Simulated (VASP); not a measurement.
# Mg2Zn (R32) in VASP: single point with PBEsol

Aim: the single point of Mg2Zn with PBEsol.

All numbers are computed with VASP 6.6.1; they aren't measurements. Logs are shortened: lines on timing, memory, paths and dates and some standing lists are left out, and cuts for length are marked.

**1. The cell of the first run**

Symmetry: R32, No. 155, trigonal system. The conventional cell has a = 5.323 Å, b = 5.323 Å, c = 14.573 Å, α = 90.00°, β = 90.00°, γ = 120.00°. Within 3.9 Å of Mg (site symmetry 2) lie 4 Zn at 2.98 to 3.02 Å and 8 Mg at 3.02 to 3.10 Å. Mg (site symmetry 32) has 6 Mg at 3.02 Å and 6 Zn at 3.07 Å within 4.0 Å. Within 3.9 Å of Zn (site symmetry 3) lie 9 Mg at 2.98 to 3.07 Å and 3 Zn at 3.07 Å.

**2. Single point, PBEsol**

POSCAR

```
Mg2Zn
1.0
    2.6616992285      1.5367327661      4.8577437010
   -2.6616992285      1.5367327661      4.8577437010
    0.0000000000     -3.0734655322      4.8577437010
Mg Zn
4 2
Direct
    0.6715777052      0.3284222948      0.0000000000
    0.0000000000      0.6715777052      0.3284222948
    0.5000000000      0.5000000000      0.5000000000
    0.3284222948      0.0000000000      0.6715777052
    0.1658948309      0.1658948309      0.1658948309
    0.8341051691      0.8341051691      0.8341051691
```

INCAR.step1

```
SYSTEM = Mg2Zn
PREC     = Accurate       ! precision mode
ENCUT    = 520            ! plane-wave cutoff, eV
EDIFF    = 1E-6           ! SCF threshold, eV
ISMEAR   = 0              ! smearing method
SIGMA    = 0.1            ! smearing width, eV
LREAL    = .FALSE.        ! projectors in reciprocal space
LASPH    = .TRUE.         ! aspherical terms in the spheres
NELM     = 100            ! most SCF steps
ALGO     = Normal         ! electronic algorithm
ISIF     = 2              ! what is computed and relaxed
LWAVE    = .FALSE.        ! write WAVECAR
LCHARG   = .TRUE.         ! write CHGCAR
GGA      = PS             ! functional
NBANDS   = 25             ! bands
```

KPOINTS.step1

```
Automatic mesh
0
G
  9 9 9
  0 0 0
```

INCAR.step2

```
SYSTEM = Mg2Zn
PREC     = Accurate       ! precision mode
ENCUT    = 520            ! plane-wave cutoff, eV
EDIFF    = 1E-6           ! SCF threshold, eV
ISMEAR   = -5             ! smearing method
SIGMA    = 0.1            ! smearing width, eV
LREAL    = .FALSE.        ! projectors in reciprocal space
LASPH    = .TRUE.         ! aspherical terms in the spheres
NELM     = 100            ! most SCF steps
ALGO     = Normal         ! electronic algorithm
ISIF     = 2              ! what is computed and relaxed
LWAVE    = .FALSE.        ! write WAVECAR
LCHARG   = .FALSE.        ! write CHGCAR
GGA      = PS             ! functional
LORBIT   = 11             ! projections on sites
NEDOS    = 1001           ! points of the DOS
ICHARG   = 11             ! starting density
```

KPOINTS.step2

```
Automatic mesh
0
G
  14 14 14
  0 0 0
```

Potentials or basis: VASP PAW PBE potentials, release 64 (Mg, Zn).

On the command line:

```sh
> cat potpaw_PBE.64/Mg/POTCAR potpaw_PBE.64/Zn/POTCAR > POTCAR
> cp INCAR.step1 INCAR
> cp KPOINTS.step1 KPOINTS
> mpirun -np 1 vasp_std > vasp.out
> cp INCAR.step2 INCAR
> cp KPOINTS.step2 KPOINTS
> mpirun -np 1 vasp_std > vasp.out
```

OUTCAR:

```text
SYSTEM = Mg2Zn
   PREC = Accurate
   ENCUT = 520
   EDIFF = 1E-6
   ISMEAR = -5
   LREAL = .FALSE.
   LASPH = .TRUE.
   NELM = 100
   ISIF = 2
   GGA = PS
   LORBIT = 11
   ICHARG = 11

 ion  position               nearest neighbor table
   1  0.672  0.328  0.000-   5 2.98   6 2.98   3 3.02   3 3.02   6 3.02   5 3.02   2 3.03   4 3.03
                             2 3.10   4 3.10   4 3.10   2 3.10
   2  0.000  0.672  0.328-   5 2.98   6 2.98   3 3.02   3 3.02   5 3.02   6 3.02   1 3.03   4 3.03
                             1 3.10   4 3.10   4 3.10   1 3.10
   3  0.500  0.500  0.500-   4 3.02   2 3.02   1 3.02   1 3.02   4 3.02   2 3.02   5 3.07   6 3.07
                             5 3.07   6 3.07   5 3.07   6 3.07
   4  0.328  0.000  0.672-   5 2.98   6 2.98   3 3.02   3 3.02   6 3.02   5 3.02   1 3.03   2 3.03
                             1 3.10   2 3.10   2 3.10   1 3.10
   5  0.166  0.166  0.166-   1 2.98   2 2.98   4 2.98   2 3.02   1 3.02   4 3.02   3 3.07   3 3.07
                             3 3.07
   6  0.834  0.834  0.834-   1 2.98   2 2.98   4 2.98   4 3.02   1 3.02   2 3.02   3 3.07   3 3.07
                             3 3.07

  LATTYP: Found a trigonal (rhomboedric) cell.
 ALAT       =     5.7483792709
 COS(alpha) =     0.5711976825

  Lattice vectors:

 A1 = (   2.6616992285,   1.5367327661,   4.8577437010)
 A2 = (  -2.6616992285,   1.5367327661,   4.8577437010)
 A3 = (   0.0000000000,  -3.0734655322,   4.8577437010)

Analysis of symmetry for initial positions (statically):
=====================================================================
 Subroutine PRICEL returns:
 Original cell was already a primitive cell.

 Routine SETGRP: Setting up the symmetry group for a
 trigonal (rhombohedral) supercell.

 Subroutine GETGRP returns: Found  6 space group operations
 (whereof  6 operations were pure point group operations)
 out of a pool of 12 trial point group operations.

The static configuration has the point symmetry D_3 .

Analysis of symmetry for dynamics (positions and initial velocities):
=====================================================================
 Subroutine PRICEL returns:
 Original cell was already a primitive cell.

 Routine SETGRP: Setting up the symmetry group for a
 trigonal (rhombohedral) supercell.

 Subroutine GETGRP returns: Found  6 space group operations
 (whereof  6 operations were pure point group operations)
 out of a pool of 12 trial point group operations.

The dynamic configuration has the point symmetry D_3 .

 Subroutine INISYM returns: Found  6 space group operations
 (whereof  6 operations are pure point group operations),
 and found     1 'primitive' translations

----------------------------------------------------------------------------------------

                                     Primitive cell

  volume of cell :     119.2184

  direct lattice vectors                    reciprocal lattice vectors
     2.661699228  1.536732766  4.857743701     0.187849925  0.108455205  0.068618963
    -2.661699228  1.536732766  4.857743701    -0.187849925  0.108455205  0.068618963
     0.000000000 -3.073465532  4.857743701     0.000000000 -0.216910409  0.068618963

  length of vectors
     5.748379271  5.748379271  5.748379271     0.227505358  0.227505358  0.227505358

  position of ions in fractional coordinates (direct lattice)
     0.671577705  0.328422295  0.000000000
     1.000000000  0.671577705  0.328422295
     0.500000000  0.500000000  0.500000000
     0.328422295  1.000000000  0.671577705
     0.165894831  0.165894831  0.165894831
     0.834105169  0.834105169  0.834105169

  ion indices of the primitive-cell ions
   primitive index   ion index
                 1           1
                 2           2
                 3           3
                 4           4
                 5           5
                 6           6

----------------------------------------------------------------------------------------

 KPOINTS: Automatic mesh

Automatic generation of k-mesh.
 Grid dimensions read from file:
 generate k-points for:   14   14   14

 Generating k-lattice:

  Cartesian coordinates                     Fractional coordinates (reciprocal lattice)
     0.013417852  0.007746800  0.004901354     0.071428571 -0.000000000  0.000000000
    -0.013417852  0.007746800  0.004901354    -0.000000000  0.071428571  0.000000000
     0.000000000 -0.015493601  0.004901354     0.000000000  0.000000000  0.071428571

  Length of vectors
     0.016250383  0.016250383  0.016250383

  Shift w.r.t. Gamma in fractional coordinates (k-lattice)
     0.000000000  0.000000000  0.000000000

 TETIRR: Found   1372 inequivalent tetrahedra from    16464

 Subroutine IBZKPT returns following result:
 ===========================================

 Found    288 irreducible k-points:

 Following reciprocal coordinates:
            Coordinates               Weight
  0.000000  0.000000  0.000000      1.000000
  0.071429  0.000000  0.000000      6.000000
  0.142857  0.000000  0.000000      6.000000
  0.214286  0.000000  0.000000      6.000000
  0.285714  0.000000  0.000000      6.000000
  0.357143  0.000000  0.000000      6.000000
[... 16 lines left out ...]
  0.214286  0.142857  0.000000     12.000000
  0.285714  0.142857  0.000000     12.000000
 [... further k-points ...]
   k-points           NKPTS =    288   k-points in BZ     NKDIM =    288   number of bands    NBANDS=     20
   number of dos      NEDOS =   1001   number of ions     NIONS =      6
   total plane-waves  NPLWV = 110592
   dimension x,y,z NGX =    48 NGY =   48 NGZ =   48
   dimension x,y,z NGXF=    96 NGYF=   96 NGZF=   96
   ions per type =               4   2
   NGX,Y,Z   is equivalent  to a cutoff of  13.88, 13.88, 13.88 a.u.
   NGXF,Y,Z  is equivalent  to a cutoff of  27.76, 27.76, 27.76 a.u.
 SYSTEM =  Mg2Zn
   PREC   = accura    normal or accurate (medium, high low for compatibility)
   ISTART =      0    job   : 0-new  1-cont  2-samecut
   ICHARG =     11    charge: 1-file 2-atom 10-const
   ISPIN  =      1    spin polarized calculation?
   LNONCOLLINEAR =      F non collinear calculations
   LSORBIT =      F    spin-orbit coupling
   LASPH  =      T    aspherical Exc in radial PAW
   ENCUT  =  520.0 eV  38.22 Ry    6.18 a.u.  10.69 10.69 10.69*2*pi/ulx,y,z
   NELM   =    100;   NELMIN=  2; NELMDL=  0     # of ELM steps
   EDIFF  = 0.1E-05   stopping-criterion for ELM
   LREAL  =      F    real-space projection
   EDIFFG = 0.1E-04   stopping-criterion for IOM
   NSW    =      0    number of steps for IOM
   IBRION =     -1    ionic relax: 0-MD 1-quasi-New 2-CG
   NFREE  =      0    steps in history (QN), initial steepest desc. (CG)
   ISIF   =      2    stress and relaxation
   ISYM   =      2    0-nonsym 1-usesym 2-fastsym
   POTIM  = 0.5000    time-step for ionic-motion
   TEBEG  =    0.0;   TEEND  =   0.0 temperature during run
   PSTRESS=    0.0 pullay stress
   NELECT =      32.0000    total number of electrons
   NUPDOWN=      -1.0000    fix difference up-down
   EMIN   =  10.00;   EMAX   =-10.00  energy-range for DOS
   EFERMI =   0.00;   METHOD = LEGACY
   ISMEAR =    -5;   SIGMA  =   0.10  broadening in eV -4-tet -1-fermi 0-gaus
   EFERMI_NEDOS =   21; number of points for ismear=-14 and -15
   IALGO  =     38    algorithm
   IMIX   =      4    mixing-type and parameters
     AMIX     =   0.40;   BMIX     =  1.00
     AMIX_MAG =   1.60;   BMIX_MAG =  1.00
  volume/ion in A,a.u.               =      19.87       134.09
  Fermi-wavevector in a.u.,A,eV,Ry     =   1.056032  1.995611 15.173267  1.115204
  Thomas-Fermi vector in A             =   2.191253
   LORBIT       =     11    0 simple, 1 ext, 2 COOP (PROOUT), +10 PAW based schemes
   GGA     = PS    functional components
   LHFCALC =     F    Hartree Fock is set to
   AEXX    =    0.0000 exact exchange contribution
   IVDW    =     0    specifies the selected vdW correction
   LEPSILON=     F    determine dielectric tensor
   LRPA    =     F    only Hartree local field effects (RPA)
 non-spin polarized calculation
 Fermi weights with tetrahedron method with Bloechl corrections
  energy-cutoff  :      520.00
  volume of cell :      119.22
 maximum number of plane-waves:      3241
 NGX is ok and might be reduce to    48

 number of electron      31.9999993 magnetization

 Free energy of the ion-electron system (eV)
  ---------------------------------------------------
  ext. energy  EPLUGINS =         0.00000000
  ---------------------------------------------------
  free energy    TOTEN  =        -9.98152118 eV

  energy without entropy =       -9.98152118  energy(sigma->0) =       -9.98152118

 E-fermi :   2.6945     XC(G=0):  -9.4475

 val. band max:        2.8150570775   @ k =  -0.3571   0.2143   0.2143
 cond. band min:       2.5529172936   @ k =   0.5000   0.5000   0.5000
 fundamental gap:     -0.2621397838
 Fermi energy:         2.6945376122

 k-point     1 :       0.0000    0.0000    0.0000
  band No.  band energies     occupation
      1      -5.2595      2.00000
      2      -4.5664      2.00000
      3      -4.4959      2.00000
      4      -4.4959      2.00000
      5      -4.4321      2.00000
      6      -4.4321      2.00000
[... 12 lines left out ...]
     19       2.9935      0.00000
     20       3.8184      0.00000

 k-point     2 :       0.0714    0.0000    0.0000
  band No.  band energies     occupation
      1      -5.2199      2.00000
      2      -4.5645      2.00000
      3      -4.4981      2.00000
      4      -4.4953      2.00000
      5      -4.4486      2.00000
      6      -4.4480      2.00000
[... 12 lines left out ...]
     19       3.4904      0.00000
     20       3.6619      0.00000
[... 465 lines left out ...]
      3      -4.5055      2.00000
      4      -4.4951      2.00000
      5      -4.4927      2.00000
      6      -4.4784      2.00000
[... 12 lines left out ...]
     19       4.1836      0.00000
     20       4.5292      0.00000

 k-point    24 :       0.2857    0.1429    0.0000
  band No.  band energies     occupation
      1      -4.7233      2.00000
      2      -4.5516      2.00000
      3      -4.5169      2.00000
      4      -4.5099      2.00000
      5      -4.4874      2.00000
      6      -4.4864      2.00000
[... 12 lines left out ...]
     19       4.0877      0.00000
     20       4.3079      0.00000

 [... further k-points ...]
[... 5 lines left out ...]
  --------------------------------------------------------------------------------------
  -------------------------------------------------------------------------------------
  Total       -1.3001308     -1.3001308     -1.5327900      0.0000000      0.0000000      0.0000000
  in kB      -17.4724760    -17.4724760    -20.5991858      0.0000000      0.0000000      0.0000000
  external PRESSURE =     -18.5147126 kB  Pullay stress =       0.0000000 kB

 VOLUME and BASIS-vectors are now :
 -----------------------------------------------------------------------------
  energy-cutoff  :      520.00
  volume of cell :      119.22
      direct lattice vectors                 reciprocal lattice vectors
     2.661699228  1.536732766  4.857743701     0.187849925  0.108455205  0.068618963
    -2.661699228  1.536732766  4.857743701    -0.187849925  0.108455205  0.068618963
     0.000000000 -3.073465532  4.857743701     0.000000000 -0.216910409  0.068618963

 POSITION                                       TOTAL-FORCE (eV/Angst)
 -----------------------------------------------------------------------------------
      0.91338      1.53673      4.85774         0.021545     -0.000000     -0.000000
     -1.78754      0.02264      4.85774        -0.010772      0.018658     -0.000000
      0.00000      0.00000      7.28662         0.000000     -0.000000     -0.000000
      0.87416     -1.55937      4.85774        -0.010772     -0.018658     -0.000000
      0.00000      0.00000      2.41762         0.000000     -0.000000     -0.012437
      0.00000      0.00000     12.15561         0.000000     -0.000000      0.012437
 -----------------------------------------------------------------------------------
    total drift:                               -0.000000      0.000000     -0.000000

  FREE ENERGIE OF THE ION-ELECTRON SYSTEM (eV)
  ---------------------------------------------------
  free  energy   TOTEN  =        -9.9815211807 eV

  energy  without entropy=       -9.9815211807  energy(sigma->0) =       -9.98152118

 total charge

# of ion       s       p       d       tot
------------------------------------------
    1        0.203   0.141   0.016   0.360
    2        0.203   0.141   0.016   0.360
    3        0.204   0.131   0.016   0.350
    4        0.203   0.141   0.016   0.360
    5        0.643   0.344   9.701  10.687
    6        0.643   0.344   9.701  10.687
--------------------------------------------------
tot          2.100   1.242  19.464  22.806
```

Wall time 7.8 min (1 thread of Intel Xeon Platinum 8488C (Sapphire Rapids), shared host); peak memory 0.81 GiB.

What came out:

* Valence electrons inside the program's atomic spheres: Mg 0.36, 0.35 (each value once); Zn 10.69

Levels at points of the mesh, in eV from the Fermi level:
| k point | band 13 | band 14 | band 15 | band 16 | band 17 | band 18 | band 19 | band 20 |
| --- | --- | --- | --- | --- | --- | --- | --- | --- |
| (0.00, 0.00, 0.00) | -1.36 | -0.95 | -0.18 | -0.17 | -0.17 | 0.30 | 0.30 | 1.12 |
| (0.50, 0.00, 0.00) | -1.92 | -1.61 | -1.35 | -1.23 | -0.84 | 0.12 | 2.29 | 2.61 |
| (0.50, 0.50, 0.00) | -3.26 | -3.14 | -2.45 | -2.36 | 2.76 | 3.54 | 4.08 | 4.16 |
| (0.50, 0.50, 0.50) | -1.48 | -0.65 | -0.63 | -0.63 | -0.14 | -0.14 | 2.68 | 3.04 |

Caveat: the PAW data sets were made with another functional, which shifts forces and pressure a little.
